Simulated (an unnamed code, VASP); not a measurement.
# AlAs in two plane-wave programs, part 2 of 2

One calculation is typed for both programs; each brings its own data sets and cutoff. How far apart do they land?  The cell comes out of the VASP series on this material, whose earlier steps may have relaxed, scaled or displaced it; both programs get it as it stands.

VASP 6.6.1 and the unnamed code.

So far: Set-up; VASP: zone-centre phonons, PBEsol.

### Step 3. The unnamed code: zone-centre phonons, PBEsol

Level of this step: the unnamed code beside VASP: Kohn-Sham DFT, plane waves, PBEsol (unnamed code).

The unnamed code runs on its default PAW (the set named soft_2) files.

The same cell, functional and mesh now go to the unnamed code, which takes its cutoff from its data sets.

File input.yaml:

```yaml
crystal:
  lattice:
    - [0.0, 2.8304, 2.8304]
    - [2.8304, 0.0, 2.8304]
    - [2.8304, 2.8304, 0.0]
  atoms:
    - { symbol: Al, position: [0.0, 0.0, 0.0] }
    - { symbol: As, position: [0.25, 0.25, 0.25] }
hamiltonian:
  xc: pbesol
  pseudopotentials: { kind: paw }
kpoints:
  mp_grid: { grid: [12, 12, 12] }
scf:
  occupations: { method: fixed }
phonons:
  method: dfpt
  qpoints: [[0, 0, 0]]
  dielectric: true
  rigid_motions: translations
```

Run with:

```sh
$ dft run input.yaml --threads 4 --pin off --max-ram 9216MiB --backend cpu --events-out ev --progress --plain --runs-dir out
```

Numbers of over 12 decimals in the logs are rounded to 6 here.

Output:

```text
Engine: dft, aarch64-unknown-linux-gnu
Pseudopotentials: kind: paw
Pseudopotential: Al, paw, valence charge 3, recommended cutoff 420 eV (normal), Al.paw
Pseudopotential: As, paw, valence charge 15, recommended cutoff 420 eV (normal), As.paw
Functional definition: PBEsol
  exchange = pbesol_x
  correlation = pbesol_c
Crystal: 2 atoms, lattice volume = 45.350 Å³
Basis set: ecut = 420 eV, 893 PW (Γ), exchange–correlation on 54×54×54 points (8 copies of the dense FFT grid, shifted against one another)
Bands: 13, of which v1, the nominal top of the filled ones, is band 9 counted from 1 (8 counted from 0)
Symmetry: 24 space group operations
k-points: 280 of 1728 (irreducible under 4 space group operations, time reversal used)
Non-local potential: Al, projectors of the file, l = 0: 2, l = 1: 2, l = 2: 1
Non-local potential: As, projectors of the file, l = 0: 2, l = 1: 2, l = 2: 3, l = 3: 1
PAW form: soft (Blöchl's): semilocal exchange-correlation on the pseudo side does not see the compensation charge
PAW frozen core: Al, regenerated for the run's functional, and the local potential with it (the file was generated under x = pbe(κ = 0.804, μ = 0.219515), c = pbe(β = 0.066725))
PAW frozen core: As, regenerated for the run's functional, and the local potential with it (the file was generated under x = pbe(κ = 0.804, μ = 0.219515), c = pbe(β = 0.066725))
PAW one-centre angular grid: Al, 110 points (default); XC on 64 Gauss nodes
PAW one-centre angular grid: As, 590 points (default); XC on 64 Gauss nodes
Initial density: superposition of atomic densities (neutral atoms: chi_scale 0, normalization atom), corrected by the library's trained network
Initial wavefunctions: pseudopotential atomic-orbital guess
Functional: x = pbesol(κ = 0.804, μ = 0.123457), c = pbesol(β = 0.046)
SCF iter   1: F=—  HF=-5338.445161 eV  |F-HF|=—  |Δ(HF+E_count)|=         —  Δρ=2.76e-3  dr2=6.10e-3  ethr=1.77e-3  ⟨swp⟩=4.9  Hψ=18865  notcnv=0  defer=527
preconditioner: auto → none  [insulator: Δε(μ)=1.292 eV  Ē_g=9.855 eV  n_scr=14 (ndim 8)  ℏωp=15.6 eV  f_vac=0.006  ε∞_Penn≈3.5]
SCF iter   2: F=—  HF=-5338.443284 eV  |F-HF|=—  |Δ(HF+E_count)|=   1.88e-3  Δρ=1.12e-3  dr2=5.72e-4  ethr=3.39e-5  ⟨swp⟩=2.8  Hψ=7538  notcnv=0  defer=548
SCF iter   3: F=—  HF=-5338.443281 eV  |F-HF|=—  |Δ(HF+E_count)|=   2.97e-6  Δρ=3.60e-4  dr2=5.54e-5  ethr=3.18e-6  ⟨swp⟩=3.0  Hψ=5247  notcnv=0  defer=548
SCF iter   4: F=—  HF=-5338.443289 eV  |F-HF|=—  |Δ(HF+E_count)|=   8.50e-6  Δρ=8.20e-5  dr2=1.69e-6  ethr=3.08e-7  ⟨swp⟩=2.5  Hψ=5487  notcnv=0  defer=2
SCF iter   5: F=—  HF=-5338.443290 eV  |F-HF|=—  |Δ(HF+E_count)|=   7.28e-7  Δρ=1.06e-5  dr2=2.75e-8  ethr=9.36e-9  ⟨swp⟩=2.0  Hψ=6053  notcnv=0
SCF iter   6: F=—  HF=-5338.443290 eV  |F-HF|=—  |Δ(HF+E_count)|=   8.90e-8  Δρ=3.13e-6  dr2=2.91e-9  ethr=1.53e-10  ⟨swp⟩=2.0  Hψ=6160  notcnv=0
SCF iter   7: F=—  HF=-5338.443290 eV  |F-HF|=—  |Δ(HF+E_count)|=   1.12e-9  Δρ=7.12e-7  dr2=2.26e-10  ethr=1.62e-11  ⟨swp⟩=2.0  Hψ=6160  notcnv=0
SCF iter   8: F=-5338.443290 eV  HF=-5338.443290 eV  |F-HF|=6.73e-11  |Δ(HF+E_count)|=  3.51e-10  Δρ=2.25e-7  dr2=1.59e-11  ethr=1.00e-12  ⟨swp⟩=7.2  Hψ=20652  notcnv=0
SCF 1 converged in 8 iterations: F = -5338.443290 eV  dr2 = 1.59e-11
  greatest PAW one-centre occupation: 0.999 electrons in one spin orbital (limit 2), on the As atom at site 1 (counted from 0), in its partial waves of l = 2
NSCF: frozen V_eff on 1 k-points
DFPT response loops at Γ: preconditioner auto → none (the input reference at scf.mixing.eps_inf says where Resta's filter doesn't serve); β = 0.50; Broyden in place of MSR1
── the response to a field inside a basis, on 12×12×12 k-points: an SCF that follows is theirs, and a resumed run solves both again ──
Bands: 10, of which v1, the nominal top of the filled ones, is band 9 counted from 1 (8 counted from 0)
k-points: 182 of 1728 (irreducible under 6 space group operations, time reversal used)
Initial density: handed on by an earlier stage of this run
Initial wavefunctions: pseudopotential atomic-orbital guess (no wavefunctions were taken with the density)
Eigensolver: Dense (182 Hₖ)
SCF iter   1: F=—  HF=-5338.441416 eV  |F-HF|=—  |Δ(HF+E_count)|=         —  Δρ=6.17e-5  dr2=6.39e-7  ethr=1.00e-1
preconditioner: auto → none  [insulator: Δε(μ)=1.426 eV  Ē_g=7.656 eV  n_scr=14 (ndim 8)  ℏωp=15.6 eV  f_vac=0.001  ε∞_Penn≈5.2]
SCF iter   2: F=—  HF=-5338.441415 eV  |F-HF|=—  |Δ(HF+E_count)|=   2.79e-7  Δρ=3.73e-5  dr2=2.98e-7  ethr=3.55e-9
SCF iter   3: F=-5338.441415 eV  HF=-5338.441416 eV  |F-HF|=7.85e-9  |Δ(HF+E_count)|=   1.45e-7  Δρ=1.18e-5  dr2=3.66e-8  ethr=1.66e-9
SCF 1 converged in 3 iterations: F = -5338.441415 eV  dr2 = 3.66e-8
DFPT response loops at Γ: mixed as the last ones told, above
WARN: field response: ε∞ stands inside a basis, on 12×12×12 points; the force constants stand on the 12×12×12 k-mesh, whose period is 13.70 times the interband length at k = (0.0000, 0.0000, 0.0000), direct gap 1.963 eV, under 14: take them and everything formed from them as unconverged, and compare with a denser kpoints.mp_grid
SCF converged after 8 iterations
Free energy (F): -5338.443290 eV
Harris-Foulkes:  -5338.443290 eV  (|F-HF|=6.73e-11)
Internal energy: -5338.443290 eV  (E = F + TS)
E sigma→0 (E₀):  -5338.443290 eV
Fermi energy:    6.271745 eV
--- Per-component energies (eV) ---
  E_band       = -268.545270
  E_kinetic    = 126.738046
  E_local      = -2115.954139  (includes V_loc(G=0)·N_el)
  E_nonlocal   = -657.626552
  E_hartree    = 1130.031730
  E_xc         = -118.031055
  E_vxc        = -108.398243  (∫ρ·V_xc dr)
  E_paw        = -2248.250834  (= ΣΔE_a)
  E_vpaw       = 226.632397  (= ΣTr[D̂ρ^β])
  E_aug_tail   = 0.000005  (compensation charges beyond the density's cutoff)
  E_ewald      = -1456.336059
  E_core_change = 0.985568  (= ΣΔE_core)
  E_smearing   = -0.000000  (= −TS)
  E_closure    = -0.000000  (closes the sum)
  Σ components = -5338.443290   (vs F -5338.443290, Δ=0.00e0)
--- Band table (eV; the first three rows and the last of 280) ---
  k-point 0: bands = [... 5 lower, -5.6159, 6.2717, 6.2717, 6.2717, 8.2343, 10.5468, 10.5468, 10.5468]
  k-point 1: bands = [... 5 lower, -5.5472, 5.4775, 6.1954, 6.1954, 8.7749, 10.6531, 10.6843, 10.6843]
  k-point 2: bands = [... 5 lower, -5.3475, 4.1577, 6.0092, 6.0092, 9.0360, 10.9815, 10.9815, 11.4132]
  k-point 279: bands = [... 5 lower, -3.6156, 1.1936, 3.0659, 3.4237, 10.5083, 11.8956, 11.9242, 12.2566]
--- Phonons (Γ-DFPT): 2 representative perturbations + reference, on 280 of 1728 k-points (Σ response iterations 7) ---
  k mesh reduced under 4 symmetry operations, with k and −k counted as one. Each operation leaves every solved perturbation unchanged. A smaller set is not considered because the run solves the response to a homogeneous field
  ASR residual: 2.200e-4 → 0.000e0 eV/Å²; symmetrization residual: 4.549e-6 eV/Å²
  ASR residual per site (eV/Å²): 1.84e-5 2.20e-4
  Γ frequencies (cm⁻¹): 0.00 0.00 0.00 355.99 355.99 355.99
  ε∞ (high-frequency dielectric tensor):
        9.473526    -0.000000    -0.000000
       -0.000000     9.473526     0.000000
       -0.000000     0.000000     9.473526
  ε⁰ (static dielectric tensor: ions relaxed, cell fixed):
       11.469907    -0.000000    -0.000000
       -0.000000    11.469907     0.000000
       -0.000000     0.000000    11.469907
  ε⁰ − ε∞ (ionic part):
        1.996381    -0.000000    -0.000000
       -0.000000     1.996381    -0.000000
       -0.000000    -0.000000     1.996381
  softest optical mode at Γ: 355.99 cm⁻¹; the repairs (sum rule, projections) moved no ω² at Γ by more than (1.04 cm⁻¹)²
  Born effective charges Z* (e; rows j = field, columns β = displacement):
    site 0:
         2.15069   -0.00000   -0.00000
         0.00000    2.15069   -0.00000
         0.00000    0.00000    2.15069
    site 1:
        -2.15069    0.00000    0.00000
        -0.00000   -2.15069    0.00000
        -0.00000   -0.00000   -2.15069
  Z* charge neutrality: 2.460e-5 e pre-enforcement
  solved inside a basis spanned on kpoints, on 12×12×12 k-points, its susceptibility summed on 16×16×16: ε∞ is read to err by 2.7e-2, Z* by 1.6e-2 e (field_mesh: kpoints solves on kpoints); Z* is corrected for what the basis lacks
  optical modes at Γ without the LO–TO term, one row a degenerate level:
      ω (cm⁻¹)  modes    IR ((D/Å)²/amu)
        355.99      3            16.1381
  optical modes at Γ + LO–TO along q̂ = [1.0000, 0.0000, 0.0000]:
      ω (cm⁻¹)  modes    IR ((D/Å)²/amu)
        355.99      2            10.7588
        391.71      1             5.3794
  optical modes at Γ + LO–TO along q̂ = [0.0000, 1.0000, 0.0000]:
      ω (cm⁻¹)  modes    IR ((D/Å)²/amu)
        355.99      2            10.7588
        391.71      1             5.3794
  optical modes at Γ + LO–TO along q̂ = [0.0000, 0.0000, 1.0000]:
      ω (cm⁻¹)  modes    IR ((D/Å)²/amu)
        355.99      2            10.7588
        391.71      1             5.3794
--- Phonons (arbitrary-q DFPT): 1 explicit q-point ---
  q = [0, 0, 0] (of the zone-centre solve; hermiticity 9.84e-7, symmetrization 1.31e-13): -0.00 -0.00 0.00 355.99 355.99 355.99
  sum rule: each row above includes the acoustic sum rule's correction from the zone centre's row sums; it moved no ω² by more than (0.89 cm⁻¹)²
```

Wall time 37 s (4 threads of Arm Neoverse V1, shared host); peak memory 0.85 GiB; 2.3 min of CPU time.

In the SCF lines HF is the Harris–Foulkes energy and dr2 the Hartree energy of the density residual, in eV; the loop may stop once dr2 is under the threshold and the program's other checks hold. Hψ counts applications of the Hamiltonian.

### Step 4. Side by side

Known differences besides the PAW data sets themselves: the data sets hold 18 valence electrons in the unnamed code (default PAW (the set named soft_2) files) and 8 in VASP; the cutoff is 420 eV in the unnamed code and 400 eV in VASP; the unnamed code makes its cores anew for this functional, VASP keeps those of its PBE data sets; VASP leaves aspherical gradient terms in its spheres out (LASPH is not set), the unnamed code keeps them. Total energies have different zeros and are not compared.

Compared:

| quantity | unnamed code | VASP | difference |
| --- | --- | --- | --- |
| ε∞ xx | 9.47 | 9.52 | -0.52 % |
| ε∞ yy | 9.47 | 9.52 | -0.52 % |
| ε∞ zz | 9.47 | 9.52 | -0.52 % |
| Born charge of Al1 (mean of the diagonal) (e) | 2.15 | 2.14 | +0.01 |
| Born charge of As2 (mean of the diagonal) (e) | -2.15 | -2.14 | -0.01 |
| mode 4 to 6 (cm⁻¹) | 356.0 | 357.9 | -0.54 % |

### Step 5. What came out

* difference in mode 4 to 6 (zone-centre phonons, PBEsol): -0.54 %

What this shows: The difference in mode 4 to 6 is -0.54 % (zone-centre phonons, PBEsol), within the 3 % picked in this series as the mark of a large difference. Differences of this kind measure data sets and numerical settings, not the functional's error against experiment.

[Lines on the potential files, build, host, timing and source positions are cut from VASP's logs without a mark.]

[Logs are printed without paths, hosts, clocks, repeated set-up lines and the standing remarks that a program may print on its own settings, such as how far it seeks lower states.]

[Hosts, paths, dates, database ids (printed as entryN), source tags and the programs' standing remarks are cut or masked in the printed files.]
